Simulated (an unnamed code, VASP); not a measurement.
# NdN: VASP beside the unnamed code, part 2 of 2

One calculation is typed for both programs; each brings its own data sets and cutoff. How far apart do they land?  The cell comes out of the VASP series on this material, whose earlier steps may have relaxed, scaled or displaced it; both programs get it as it stands.

VASP 6.6.1 and the unnamed code.

So far: Starting point; VASP: relaxation of cell and atoms, LDA.

In doubt: a part-filled 4f shell, where there is one, can sit in one of many states, so energies may not be the lowest and differences between runs may mislead; derivatives with an open 4f shell can jump between states, which bears on forces and vibrations.

## (3) the unnamed code: relaxation of cell and atoms, LDA

Level of this step: the unnamed code beside VASP: Kohn-Sham DFT, plane waves, LDA (unnamed code).

The unnamed code runs on its default PAW (the set named soft_2) files.

The same cell, functional (in two slightly different forms), mesh and smearing now go to the unnamed code, which takes its cutoff from its data sets.

input.yaml reads:

```yaml
crystal:
  lattice:
    - [0.0, 2.4676914973, 2.4676914973]
    - [2.4676914973, 0.0, 2.4676914973]
    - [2.4676914973, 2.4676914973, 0.0]
  atoms:
    - { symbol: Nd, position: [0.5, 0.5, 0.5], spin: 3.0 }
    - { symbol: "N", position: [0.0, 0.0, 0.0] }
hamiltonian:
  xc: lda
  pseudopotentials: { kind: paw }
magnetization:
  spin_polarized: true
kpoints:
  mp_grid: { grid: [8, 8, 8] }
scf:
  occupations: { method: gaussian, width: 0.03 }
relax:
  f_tol: 0.01
  max_steps: 60
  cell: { stress_tol: 0.05 }
output:
  forces: true
  stress: true
```

Run with:

```
> dft run input.yaml --threads 4 --pin off --max-ram 9216MiB --backend cpu --events-out ev --progress --plain --runs-dir out
```

Numbers of over 12 decimals in the logs are rounded to 6 here.

The log of the run:

```text
Warning: where an SCF of this run starts from atoms to list the orders of its open shells, Nd (site 0, from 0) starts with 3.13 μB on its 4f shell, in the place of the 3.00 μB that the deck gives it: an open f shell starts with all that it can hold by Hund's first rule. To start from spheres of the given moment, type scf.initial_density.shell_occupations: []
band count auto-derived: 18 (N_el = 19.0; filled up to band 10; 15 by the electrons, moments and atoms)
Engine: dft, aarch64-unknown-linux-gnu
Pseudopotentials: kind: paw
Pseudopotential: Nd, paw, valence charge 14, recommended cutoff 420 eV (normal), Nd.paw
Pseudopotential: N, paw, valence charge 5, recommended cutoff 420 eV (normal), N.paw
Functional definition: SPW92
  exchange = slater_x
  correlation = pw_c
Crystal: 2 atoms, lattice volume = 30.054 Å³
Basis set: ecut = 420 eV, 609 PW (Γ)
Bands: 18, of which v1, the nominal top of the filled ones, is band 10 counted from 1 (9 counted from 0)
Symmetry: 48 space group operations
Space group: Fm-3m (ITA 225), of the structure as read, at distance tolerance 3.1e-5 Å
Magnetic group: BNS 225.116 (UNI 1618), of the structure as read, at distance tolerance 3.1e-5 Å
k-points: 29 of 512
Non-local potential: Nd, projectors of the file, l = 0: 3, l = 1: 2, l = 2: 2, l = 3: 3
Non-local potential: N, projectors of the file, l = 0: 2, l = 1: 2, l = 2: 1
PAW form: soft (Blöchl's): semilocal exchange-correlation on the pseudo side does not see the compensation charge
PAW frozen core: Nd, regenerated for the run's functional, and the local potential with it (the file was generated under x = pbe(κ = 0.804, μ = 0.219515), c = pbe(β = 0.066725))
PAW frozen core: N, regenerated for the run's functional, and the local potential with it (the file was generated under x = pbe(κ = 0.804, μ = 0.219515), c = pbe(β = 0.066725))
PAW one-centre angular grid: Nd, 590 points (default); XC on 64 Gauss nodes
PAW one-centre angular grid: N, 110 points (default); XC on 64 Gauss nodes
Initial density: superposition of atomic densities (chi_scale 0.1, normalization cell, long waves kept (reshape's long-wave potential 0.00 eV rms))
Starting moments: Σ|m| = 3 μB on 1 of 2 sites
Initial wavefunctions: pseudopotential atomic-orbital guess
Functional: x = slater, c = lda
iter 1 solved again at ethr=1.24e-3 eV; its pass at ethr=3.10e-3 eV (dr2=2.36e-1 eV) is discarded
SCF iter   1: F=—  HF=-7520.414036 eV  |F-HF|=—  |Δ(HF+E_count)|=         —  Δρ=5.39e-2 (↑4.42e-2 ↓5.39e-2)  dr2=2.36e-1  dr2_m=5.60e-1  M=2.899 μB ∫|m|=3.121 μB  β_m=0.30  ethr=1.24e-3  ⟨swp⟩=1.0  Hψ=5993  notcnv=0
Mixer restart at iter 1: flushing history
preconditioner: auto → none  [metal: Δε(μ)=0.003 eV  Ē_g=11.112 eV  σ=0.030 eV  W_gap=0.06  n_scr=8 (ndim 8)  ℏωp=27.9 eV  f_vac=0.000  D(μ)=13.24/eV (n_scr^D=338)  sad-step TF]
SCF iter   2: F=—  HF=-7520.528503 eV  |F-HF|=—  |Δ(HF+E_count)|=   1.14e-1  Δρ=3.89e-2 (↑3.18e-2 ↓3.89e-2)  dr2=1.36e-1  dr2_m=2.88e-1  M=2.926 μB ∫|m|=3.173 μB  β_m=0.64  ethr=1.24e-3  ⟨swp⟩=2.0  Hψ=1471  notcnv=0
SCF iter   3: F=—  HF=-7520.641372 eV  |F-HF|=—  |Δ(HF+E_count)|=         —  Δρ=4.67e-3 (↑4.67e-3 ↓4.22e-3)  dr2=1.49e-2  dr2_m=2.12e-3  M=2.949 μB ∫|m|=3.288 μB  β_m=0.64  ethr=7.14e-4  ⟨swp⟩=2.4  Hψ=2065  notcnv=0
Mixer restart at iter 3: flushing history
SCF iter   4: F=—  HF=-7520.636889 eV  |F-HF|=—  |Δ(HF+E_count)|=   4.48e-3  Δρ=6.02e-3 (↑6.02e-3 ↓1.41e-3)  dr2=1.44e-2  dr2_m=2.31e-3  M=2.965 μB ∫|m|=3.329 μB  β_m=0.51  ethr=7.84e-5  ⟨swp⟩=3.0  Hψ=2616  notcnv=0  defer=45
SCF iter   5: F=—  HF=-7520.637660 eV  |F-HF|=—  |Δ(HF+E_count)|=   7.71e-4  Δρ=1.75e-3 (↑1.75e-3 ↓1.61e-3)  dr2=3.25e-4  dr2_m=6.91e-4  M=2.965 μB ∫|m|=3.325 μB  β_m=0.75  ethr=7.59e-5  ⟨swp⟩=3.0  Hψ=1990  notcnv=0  defer=45
SCF iter   6: F=—  HF=-7520.638788 eV  |F-HF|=—  |Δ(HF+E_count)|=   1.13e-3  Δρ=1.28e-3 (↑1.28e-3 ↓4.11e-4)  dr2=8.42e-4  dr2_m=5.57e-5  M=2.965 μB ∫|m|=3.340 μB  β_m=0.64  ethr=1.71e-6  ⟨swp⟩=2.1  Hψ=2044  notcnv=0  defer=45
SCF iter   7: F=—  HF=-7520.639046 eV  |F-HF|=—  |Δ(HF+E_count)|=   2.58e-4  Δρ=3.19e-4 (↑3.19e-4 ↓2.58e-4)  dr2=3.19e-5  dr2_m=1.13e-5  M=2.965 μB ∫|m|=3.345 μB  β_m=0.82  ethr=1.71e-6  ⟨swp⟩=2.4  Hψ=1456  notcnv=0  defer=45
SCF iter   8: F=—  HF=-7520.639169 eV  |F-HF|=—  |Δ(HF+E_count)|=   1.23e-4  Δρ=1.12e-4 (↑1.12e-4 ↓4.56e-5)  dr2=1.56e-6  dr2_m=1.45e-6  M=2.965 μB ∫|m|=3.347 μB  β_m=0.76  ethr=1.68e-7  ⟨swp⟩=2.0  Hψ=1939  notcnv=0  defer=46
SCF iter   9: F=—  HF=-7520.639178 eV  |F-HF|=—  |Δ(HF+E_count)|=   8.73e-6  Δρ=8.39e-5 (↑8.39e-5 ↓1.72e-5)  dr2=1.52e-6  dr2_m=6.14e-7  M=2.965 μB ∫|m|=3.347 μB  β_m=0.88  ethr=8.22e-9  ⟨swp⟩=2.2  Hψ=1556  notcnv=0  defer=46
SCF iter  10: F=—  HF=-7520.639183 eV  |F-HF|=—  |Δ(HF+E_count)|=   4.84e-6  Δρ=2.14e-5 (↑2.14e-5 ↓5.25e-6)  dr2=1.99e-7  dr2_m=2.11e-8  M=2.965 μB ∫|m|=3.347 μB  β_m=0.94  ethr=7.98e-9  ⟨swp⟩=2.0  Hψ=1617  notcnv=0  defer=47
SCF iter  11: F=—  HF=-7520.639183 eV  |F-HF|=—  |Δ(HF+E_count)|=   4.12e-7  Δρ=3.48e-6 (↑3.48e-6 ↓1.78e-6)  dr2=1.63e-9  dr2_m=1.46e-9  M=2.965 μB ∫|m|=3.347 μB  β_m=0.95  ethr=1.05e-9  ⟨swp⟩=2.0  Hψ=1617  notcnv=0  defer=47
SCF iter  12: F=-7520.639183 eV  HF=-7520.639183 eV  |F-HF|=5.65e-10  |Δ(HF+E_count)|=   1.05e-9  Δρ=1.10e-6 (↑1.10e-6 ↓1.97e-7)  dr2=5.69e-10  dr2_m=6.16e-11  M=2.965 μB ∫|m|=3.347 μB  ethr=8.56e-12  ⟨swp⟩=1.6  Hψ=2900  notcnv=0
SCF 1 converged in 12 iterations: F = -7520.639183 eV  dr2 = 5.69e-10
  greatest PAW one-centre occupation: 0.989 electrons in one spin orbital (limit 2), on the Nd atom at site 0 (counted from 0), in its partial waves of l = 0
relax step   1: F+E_penalty+E_count = -7520.63918318 eV  Δ(F+E_penalty+E_count) = +0.000e0 eV  max|allowed force component| = 2.334e-29 eV/Å  Δτ_max = 0.0000 Å  P = -1.144 GPa  Ω = 30.054 Å³  (12 SCF iters, dr2 threshold 1.00e-7 eV, accepted)
[...]
relax step   2: F+E_penalty+E_count = -7520.63993312 eV  Δ(F+E_penalty+E_count) = -7.499e-4 eV  max|allowed force component| = 1.344e-29 eV/Å  Δτ_max = 0.0000 Å  P = +1.561 GPa  Ω = 29.577 Å³  energy of the carried Pulay correction = +1.319e-3 eV  (7 SCF iters, dr2 threshold 2.00e-7 eV, rejected (line search))
[...]
relax step   3: F+E_penalty+E_count = -7520.64048445 eV  Δ(F+E_penalty+E_count) = -1.301e-3 eV  max|allowed force component| = 1.338e-29 eV/Å  Δτ_max = 0.0000 Å  P = -0.015 GPa  Ω = 29.850 Å³  energy of the carried Pulay correction = +5.603e-4 eV  (11 SCF iters, accepted)
[...]
relax step   4: F+E_penalty+E_count = -7520.64005151 eV  Δ(F+E_penalty+E_count) = +4.329e-4 eV  max|allowed force component| = 7.133e-30 eV/Å  Δτ_max = 0.0000 Å  P = -0.040 GPa  Ω = 29.850 Å³  stress off target by 4.03e-2 GPa  SCF on the basis re-selected at this cell (its energy is not comparable with the rows above)  (9 SCF iters)
basis re-selected at this cell: Δ(F+E_penalty+E_count) = +4.329e-4 eV, ΔP = -0.025 GPa vs the last step (what re-selecting the basis moved, of the pressure what is left beyond the Pulay correction that the steps carried, after the strain that the cell walked since its last selection, with what the two solves' SCF thresholds leave and, on support functions, any second-order correction that the steps lacked; it is no m [...]
SCF converged after 9 iterations
Magnetization: 2.9648 μB (10.9824 up, 8.0176 down)
Absolute magnetization: 3.3445 μB (∫|ρ↑−ρ↓|, with the PAW one-centre terms)
Spin contamination: 0.0453 ħ² per cell (⟨S²⟩ above its minimum at these occupations)
Per-site moments (μB) at R_I (Å): [(2.800722, 1.015617), (-0.186865, 1.015617)]
Free energy (F): -7520.640052 eV
Harris-Foulkes:  -7520.640052 eV  (|F-HF|=2.73e-12)
Internal energy: -7520.635219 eV  (E = F + TS)
E sigma→0 (E₀):  -7520.637635 eV
Entropy (-TS):   -0.004833 eV (-2.416 meV/atom)
Fermi energy:    15.311839 eV
--- Per-component energies (eV) ---
  E_band       = 76.459282
  E_kinetic    = 503.285906
  E_local      = -632.367543  (includes V_loc(G=0)·N_el)
  E_nonlocal   = 84.872697
  E_hartree    = 244.904119
  E_xc         = -289.240030
  E_vxc        = -326.999931  (∫ρ·V_xc dr)
  E_paw        = -5728.306709  (= ΣΔE_a)
  E_vpaw       = -42.140162  (= ΣTr[D̂ρ^β])
  E_aug_tail   = 0.000088  (compensation charges beyond the density's cutoff)
  E_ewald      = -1704.575200
  E_core_change = 0.791454  (= ΣΔE_core)
  E_smearing   = -0.004833  (= −TS)
  E_closure    = -0.000000  (closes the sum)
  Σ components = -7520.640052   (vs F -7520.640052, Δ=0.00e0)
--- Forces (eV/Å), atoms counted from 1 ---
  atom   1  Nd     0.00000000    -0.00000000    -0.00000000
  atom   2  N     -0.00000000     0.00000000    -0.00000000
  max |Σ_I F_I| component: 1.31e-29 eV/Å
--- Stress (GPa, compression-positive) ---
       -0.040339      -0.000000      -0.000000
       -0.000000      -0.040339      -0.000000
       -0.000000      -0.000000      -0.040339
  P = ⅓ Tr σ = -0.0403 GPa (-0.403 kbar)
--- Relaxed structure (3 steps of the walk, 2 accepted, 1 SCFs on fresh bases) ---
  F+E_penalty+E_count = -7520.64005151 eV   max|allowed force component| = 7.133e-30 eV/Å   (the final SCF, on the basis selected at the relaxed cell)
  cell:  # Å, volume = 29.8503 Å³
    - [0, 2.462102, 2.462102]
    - [2.462102, 0, 2.462102]
    - [2.462102, 2.462102, 0]
  atoms:
    - { symbol: Nd, position: [0.5, 0.5, 0.5] }
    - { symbol: N, position: [0, 0, 0] }
```

Wall time 4.3 s (4 threads of Arm Neoverse V1, shared host); peak memory 0.32 GiB.

## (4) Comparison

Known differences besides the PAW data sets themselves: the two LDA forms differ slightly; both relaxations stop at a tolerance, which leaves soft axes loose, and VASP keeps its plane-wave basis; the cutoff is 420 eV in the unnamed code and 520 eV in VASP; the unnamed code makes its cores anew for this functional, VASP keeps those of its PBE data sets; the unnamed code adds a Pulay correction to the stress that steers its cell, VASP none; site moments are counted in spheres of each program's own size. Total energies have different zeros and are not compared.

The two programs side by side:

| quantity | unnamed code | VASP | difference |
| --- | --- | --- | --- |
| volume (Å³) | 29.85 | 29.99 | -0.46 % |
| edge a after relaxation, in the typed setting (Å) | 3.482 | 3.487 | -0.15 % |
| total moment (μB) | 2.96 | 2.96 | 0.00 |
| moment on Nd1 (μB) | 2.80 | 2.77 | +0.03 |
| moment on N2 (μB) | -0.19 | -0.16 | -0.02 |

The walks stopped with -0.04 GPa left in the unnamed code and 0.02 GPa in VASP; each walk ends within a tolerance, so the volume difference is uncertain by about these residues over the bulk modulus, most in soft cells.

## (5) Outcome

```
difference in volume (relaxation of cell and atoms, LDA) : -0.46 %
```

**Reading.** The difference in volume is -0.46 % (relaxation of cell and atoms, LDA), within the 1.2 % picked in this series as the mark of a large difference, as far as the stopping tolerances let one tell. Differences of this kind measure data sets and numerical settings, not the functional's error against experiment.

[Lines on the potential files, build, host, timing and source positions are cut from VASP's logs without a mark.]

[Logs are printed without paths, hosts, clocks, repeated set-up lines and the standing remarks that a program may print on its own settings, such as how far it seeks lower states.]

[Hosts, paths, dates, database ids (printed as entryN), source tags and the programs' standing remarks are cut or masked in the printed files.]
